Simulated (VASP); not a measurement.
# CdBr2 (P6_3mc) in VASP: single point with r2SCAN+U

Aim: the single point of CdBr2 with r2SCAN+U.

Program: VASP 6.6.1. These are calculated values, not measurements. Logs are shortened: lines on timing, memory, paths and dates and some standing lists are left out, and cuts for length are marked.

### 1 The cell of the first run

It takes space group P6_3mc (No. 186, hexagonal). The conventional cell has a = 3.911 Å, b = 3.911 Å, c = 11.635 Å, α = 90.00°, β = 90.00°, γ = 120.00°. Within 3.6 Å of Br (site symmetry 3m) lie 3 Cd at 2.72 Å and 3 Br at 3.57 Å. Br (site symmetry 3m) has 3 Cd at 2.72 Å and 3 Br at 3.57 Å within 3.6 Å. Within 3.6 Å of Cd (site symmetry 3m) lie 6 Br at 2.72 Å.

### 2 Single point, r2SCAN+U

The input, POSCAR:

```
CdBr2
1.0
    1.9557115192      3.3873917162      0.0000000000
   -1.9557115192      3.3873917162      0.0000000000
    0.0000000000      0.0000000000     11.6348011569
Br Cd
4 2
Direct
    0.3333333333      0.3333333333      0.0059362458
    0.6666666667      0.6666666667      0.5059362458
    0.0000000000      0.0000000000      0.2440607368
    0.0000000000      0.0000000000      0.7440607368
    0.3333333333      0.3333333333      0.3750030174
    0.6666666667      0.6666666667      0.8750030174
```

The input, INCAR.step1:

```
ALGO = Normal ; EDIFF = 1E-5
ENCUT = 700 ; GGA = PE
GGA_COMPAT = F ; ISMEAR = 0
LASPH = T ; LCHARG = F
LDAU = T ; LDAUJ = 0 0
LDAUL = 1 -1 ; LDAUTYPE = 2
LDAUU = 3.79 0 ; LREAL = F
LWAVE = T ; NBANDS = 43
NELM = 200 ; PREC = Accurate
SIGMA = 0.0105
```

The input, INCAR.step2:

```
ALGO = Normal ; EDIFF = 1E-6
ENCUT = 700 ; GGA_COMPAT = F
ISIF = 2 ; ISMEAR = 0
ISTART = 1 ; LASPH = T
LCHARG = T ; LDAU = T
LDAUJ = 0 0 ; LDAUL = 1 -1
LDAUPRINT = 1 ; LDAUTYPE = 2
LDAUU = 3.79 0 ; LELF = T
LMIXTAU = T ; LREAL = F
LVHAR = T ; LWAVE = F
METAGGA = R2SCAN ; NBANDS = 43
NELM = 200 ; PREC = Accurate
SIGMA = 0.0105
```

The input, KPOINTS:

```
k-points
0
Gamma
  7 7 2
```

Potentials or basis: VASP PAW PBE potentials, release 64 (Br, Cd_sv_GW).

Command:

```console
> cat potpaw_PBE.64/Br/POTCAR potpaw_PBE.64/Cd_sv_GW/POTCAR > POTCAR
> cp INCAR.step1 INCAR
> mpirun -np 1 vasp_std > vasp.out
> cp INCAR.step2 INCAR
> mpirun -np 1 vasp_std > vasp.out
```

OUTCAR:

```text
EDIFF = 1E-6
   ENCUT = 700
   ISIF = 2
   ISMEAR = 0
   ISTART = 1
   LASPH = T
   LREAL = F
   METAGGA = R2SCAN
   NELM = 200
   PREC = Accurate

 ion  position               nearest neighbor table
   1  0.333  0.333  0.006-   6 2.72   6 2.72   6 2.72
   2  0.667  0.667  0.506-   5 2.72   5 2.72   5 2.72
   3  0.000  0.000  0.244-   5 2.72   5 2.72   5 2.72
   4  0.000  0.000  0.744-   6 2.72   6 2.72   6 2.72
   5  0.333  0.333  0.375-   2 2.72   2 2.72   2 2.72   3 2.72   3 2.72   3 2.72
   6  0.667  0.667  0.875-   1 2.72   1 2.72   1 2.72   4 2.72   4 2.72   4 2.72

  LATTYP: Found a hexagonal cell.
 ALAT       =     3.9114230384
 C/A-ratio  =     2.9745698797

  Lattice vectors:

 A1 = (   1.9557115192,  -3.3873917162,   0.0000000000)
 A2 = (   1.9557115192,   3.3873917162,   0.0000000000)
 A3 = (   0.0000000000,   0.0000000000,  11.6348011569)

Analysis of symmetry for initial positions (statically):
=====================================================================
 Subroutine PRICEL returns:
 Original cell was already a primitive cell.

 Routine SETGRP: Setting up the symmetry group for a
 hexagonal supercell.

 Subroutine GETGRP returns: Found 12 space group operations
 (whereof  6 operations were pure point group operations)
 out of a pool of 24 trial point group operations.

The static configuration has the point symmetry C_3v.
 The point group associated with its full space group is C_6v.

Analysis of symmetry for dynamics (positions and initial velocities):
=====================================================================
 Subroutine PRICEL returns:
 Original cell was already a primitive cell.

 Routine SETGRP: Setting up the symmetry group for a
 hexagonal supercell.

 Subroutine GETGRP returns: Found 12 space group operations
 (whereof  6 operations were pure point group operations)
 out of a pool of 24 trial point group operations.

The dynamic configuration has the point symmetry C_3v.
 The point group associated with its full space group is C_6v.

 Subroutine INISYM returns: Found 12 space group operations
 (whereof  6 operations are pure point group operations),
 and found     1 'primitive' translations

----------------------------------------------------------------------------------------

                                     Primitive cell

  volume of cell :     154.1556

  direct lattice vectors                    reciprocal lattice vectors
     1.955711519  3.387391716  0.000000000     0.255661428  0.147606194  0.000000000
    -1.955711519  3.387391716  0.000000000    -0.255661428  0.147606194  0.000000000
     0.000000000  0.000000000 11.634801157     0.000000000  0.000000000  0.085949041

  length of vectors
     3.911423038  3.911423038 11.634801157     0.295212389  0.295212389  0.085949041

  position of ions in fractional coordinates (direct lattice)
     0.333333333  0.333333333  0.005936246
     0.666666667  0.666666667  0.505936246
     0.000000000  0.000000000  0.244060737
     0.000000000  0.000000000  0.744060737
     0.333333333  0.333333333  0.375003017
     0.666666667  0.666666667  0.875003017

  ion indices of the primitive-cell ions
   primitive index   ion index
                 1           1
                 2           2
                 3           3
                 4           4
                 5           5
                 6           6

----------------------------------------------------------------------------------------

 KPOINTS: k-points

Automatic generation of k-mesh.
 Grid dimensions read from file:
 generate k-points for:    7    7    2

 Generating k-lattice:

  Cartesian coordinates                     Fractional coordinates (reciprocal lattice)
     0.036523061  0.021086599  0.000000000     0.142857143 -0.000000000  0.000000000
    -0.036523061  0.021086599  0.000000000    -0.000000000  0.142857143  0.000000000
     0.000000000  0.000000000  0.042974520     0.000000000  0.000000000  0.500000000

  Length of vectors
     0.042173198  0.042173198  0.042974520

  Shift w.r.t. Gamma in fractional coordinates (k-lattice)
     0.000000000  0.000000000  0.000000000

 Subroutine IBZKPT returns following result:
 ===========================================

 Found     16 irreducible k-points:

 Following reciprocal coordinates:
            Coordinates               Weight
  0.000000  0.000000  0.000000      1.000000
  0.142857  0.000000  0.000000      6.000000
  0.285714 -0.000000  0.000000      6.000000
  0.428571 -0.000000  0.000000      6.000000
  0.285714  0.142857  0.000000      6.000000
  0.428571  0.142857  0.000000     12.000000
[... 8 lines left out ...]
 -0.428571  0.142857  0.500000      6.000000
 -0.428571  0.285714  0.500000      6.000000
   k-points           NKPTS =     16   k-points in BZ     NKDIM =     16   number of bands    NBANDS=     43
   number of dos      NEDOS =    301   number of ions     NIONS =      6
   total plane-waves  NPLWV = 129600
   dimension x,y,z NGX =    36 NGY =   36 NGZ =  100
   dimension x,y,z NGXF=    72 NGYF=   72 NGZF=  200
   ions per type =               4   2
   NGX,Y,Z   is equivalent  to a cutoff of  15.30, 15.30, 14.29 a.u.
   NGXF,Y,Z  is equivalent  to a cutoff of  30.60, 30.60, 28.58 a.u.
 SYSTEM =  unknown system
   PREC   = accura    normal or accurate (medium, high low for compatibility)
   ISTART =      1    job   : 0-new  1-cont  2-samecut
   ICHARG =      0    charge: 1-file 2-atom 10-const
   ISPIN  =      1    spin polarized calculation?
   LNONCOLLINEAR =      F non collinear calculations
   LSORBIT =      F    spin-orbit coupling
   LASPH  =      T    aspherical Exc in radial PAW
   ENCUT  =  700.0 eV  51.45 Ry    7.17 a.u.   8.44  8.44 25.10*2*pi/ulx,y,z
   NELM   =    200;   NELMIN=  2; NELMDL=  0     # of ELM steps
   EDIFF  = 0.1E-05   stopping-criterion for ELM
   LREAL  =      F    real-space projection
   EDIFFG = 0.1E-04   stopping-criterion for IOM
   NSW    =      0    number of steps for IOM
   IBRION =     -1    ionic relax: 0-MD 1-quasi-New 2-CG
   NFREE  =      0    steps in history (QN), initial steepest desc. (CG)
   ISIF   =      2    stress and relaxation
   ISYM   =      2    0-nonsym 1-usesym 2-fastsym
   POTIM  = 0.5000    time-step for ionic-motion
   TEBEG  =    0.0;   TEEND  =   0.0 temperature during run
   PSTRESS=    0.0 pullay stress
   NELECT =      68.0000    total number of electrons
   NUPDOWN=      -1.0000    fix difference up-down
   EMIN   =  10.00;   EMAX   =-10.00  energy-range for DOS
   EFERMI =   0.00;   METHOD = LEGACY
   ISMEAR =     0;   SIGMA  =   0.01  broadening in eV -4-tet -1-fermi 0-gaus
   EFERMI_NEDOS =   21; number of points for ismear=-14 and -15
   IALGO  =     38    algorithm
   IMIX   =      4    mixing-type and parameters
     AMIX     =   0.40;   BMIX     =  1.00
     AMIX_MAG =   1.60;   BMIX_MAG =  1.00
  volume/ion in A,a.u.               =      25.69       173.38
  Fermi-wavevector in a.u.,A,eV,Ry     =   1.246211  2.354996 21.130401  1.553041
  Thomas-Fermi vector in A             =   2.380398
   LORBIT       =      0    0 simple, 1 ext, 2 COOP (PROOUT), +10 PAW based schemes
 LDA+U is selected, type is set to LDAUTYPE =  2
   angular momentum for each species LDAUL =     1   -1
   U (eV)           for each species LDAUU =   3.8  0.0
   J (eV)           for each species LDAUJ =   0.0  0.0
   METAGGA = R2SCAN    functional components
   LHFCALC =     F    Hartree Fock is set to
   AEXX    =    0.0000 exact exchange contribution
   IVDW    =     0    specifies the selected vdW correction
   LEPSILON=     F    determine dielectric tensor
   LRPA    =     F    only Hartree local field effects (RPA)
 non-spin polarized calculation
 Gauss-broadening in eV      SIGMA  =   0.01
  energy-cutoff  :      700.00
  volume of cell :      154.16
 maximum number of plane-waves:      6585
 NGX is ok and might be reduce to    36
   NGX = 17   NGY = 17   NGZ = 51

 number of electron      68.0000008 magnetization

 Free energy of the ion-electron system (eV)
  ---------------------------------------------------
  ext. energy  EPLUGINS =         0.00000000
  ---------------------------------------------------
  free energy    TOTEN  =       -88.18918959 eV

  energy without entropy =      -88.18918959  energy(sigma->0) =      -88.18918959

 E-fermi :   1.5353     XC(G=0):  -9.8788

 val. band max:        1.3551007305   @ k =   0.1429   0.0000   0.0000
 cond. band min:       5.0218766482   @ k =   0.0000   0.0000   0.0000
 fundamental gap:      3.6667759177
 Fermi energy:         1.5353464974

 k-point     1 :       0.0000    0.0000    0.0000
  band No.  band energies     occupation
      1    -102.2522      2.00000
      2    -102.2522      2.00000
      3     -62.4270      2.00000
      4     -62.4270      2.00000
      5     -62.4270      2.00000
      6     -62.4270      2.00000
[... 35 lines left out ...]
     42      10.2739      0.00000
     43      11.6809      0.00000

 k-point     2 :       0.1429    0.0000    0.0000
  band No.  band energies     occupation
      1    -102.2522      2.00000
      2    -102.2522      2.00000
      3     -62.4272      2.00000
      4     -62.4272      2.00000
      5     -62.4270      2.00000
      6     -62.4270      2.00000
[... 35 lines left out ...]
     42      10.6893      0.00000
     43      11.2433      0.00000

 k-point     3 :       0.2857   -0.0000    0.0000
  band No.  band energies     occupation
      1    -102.2522      2.00000
      2    -102.2522      2.00000
      3     -62.4276      2.00000
      4     -62.4276      2.00000
      5     -62.4271      2.00000
      6     -62.4271      2.00000
[... 551 lines left out ...]
      6     -62.4274      2.00000
[... 35 lines left out ...]
     42      10.5246      0.00000
     43      11.4244      0.00000

 k-point    16 :      -0.4286    0.2857    0.5000
  band No.  band energies     occupation
      1    -102.2522      2.00000
      2    -102.2522      2.00000
      3     -62.4279      2.00000
      4     -62.4279      2.00000
      5     -62.4276      2.00000
      6     -62.4276      2.00000
[... 35 lines left out ...]
     42      10.7570      0.00000
     43      11.6741      0.00000

------------------------ aborting loop because EDIFF is reached ----------------------------------------

  FORCE on cell =-STRESS in cart. coord.  units (eV):
  Direction    XX          YY          ZZ          XY          YZ          ZX
  --------------------------------------------------------------------------------------
  -------------------------------------------------------------------------------------
  Total        4.4614725      4.4614725      5.2604441     -0.0000000     -0.0000000      0.0000000
  in kB       46.3692021     46.3692021     54.6731151     -0.0000000     -0.0000000      0.0000000
  external PRESSURE =      49.1371731 kB  Pullay stress =       0.0000000 kB

 VOLUME and BASIS-vectors are now :
 -----------------------------------------------------------------------------
  energy-cutoff  :      700.00
  volume of cell :      154.16
      direct lattice vectors                 reciprocal lattice vectors
     1.955711519  3.387391716  0.000000000     0.255661428  0.147606194  0.000000000
    -1.955711519  3.387391716  0.000000000    -0.255661428  0.147606194  0.000000000
     0.000000000  0.000000000 11.634801157     0.000000000  0.000000000  0.085949041

 POSITION                                       TOTAL-FORCE (eV/Angst)
 -----------------------------------------------------------------------------------
      0.00000      2.25826      0.06907        -0.000000     -0.000000      0.164197
      0.00000      4.51652      5.88647        -0.000000      0.000000      0.164197
      0.00000      0.00000      2.83960        -0.000000     -0.000000     -0.168466
      0.00000      0.00000      8.65700        -0.000000     -0.000000     -0.168466
      0.00000      2.25826      4.36309         0.000000     -0.000000      0.004269
      0.00000      4.51652     10.18049         0.000000      0.000000      0.004269
 -----------------------------------------------------------------------------------
    total drift:                                0.000000     -0.000000     -0.000516

  FREE ENERGIE OF THE ION-ELECTRON SYSTEM (eV)
  ---------------------------------------------------
  free  energy   TOTEN  =       -88.1891895899 eV

  energy  without entropy=      -88.1891895899  energy(sigma->0) =      -88.18918959
```

Run time: 7.5 min. Hardware: 1 thread of Intel Xeon Platinum 8488C (Sapphire Rapids), shared host; peak memory 0.47 GiB.

Results:

- Free energy: -88.1892 eV
- Pressure: 4.9 GPa
- Largest force: 0.168 eV/Å
- Band gap on the k mesh: 3.67 eV (least direct gap 3.76 eV)

Forces on the atoms (eV/Å):
```
Br   0.000  0.000  0.164
Br   0.000  0.000  0.164
Br   0.000  0.000 -0.168
Br   0.000  0.000 -0.168
Cd   0.000  0.000  0.004
Cd   0.000  0.000  0.004
```

Caveat: the cell stands under pressure; the PAW data sets were made with another functional, which shifts forces and pressure a little. A k mesh can miss the band edges.
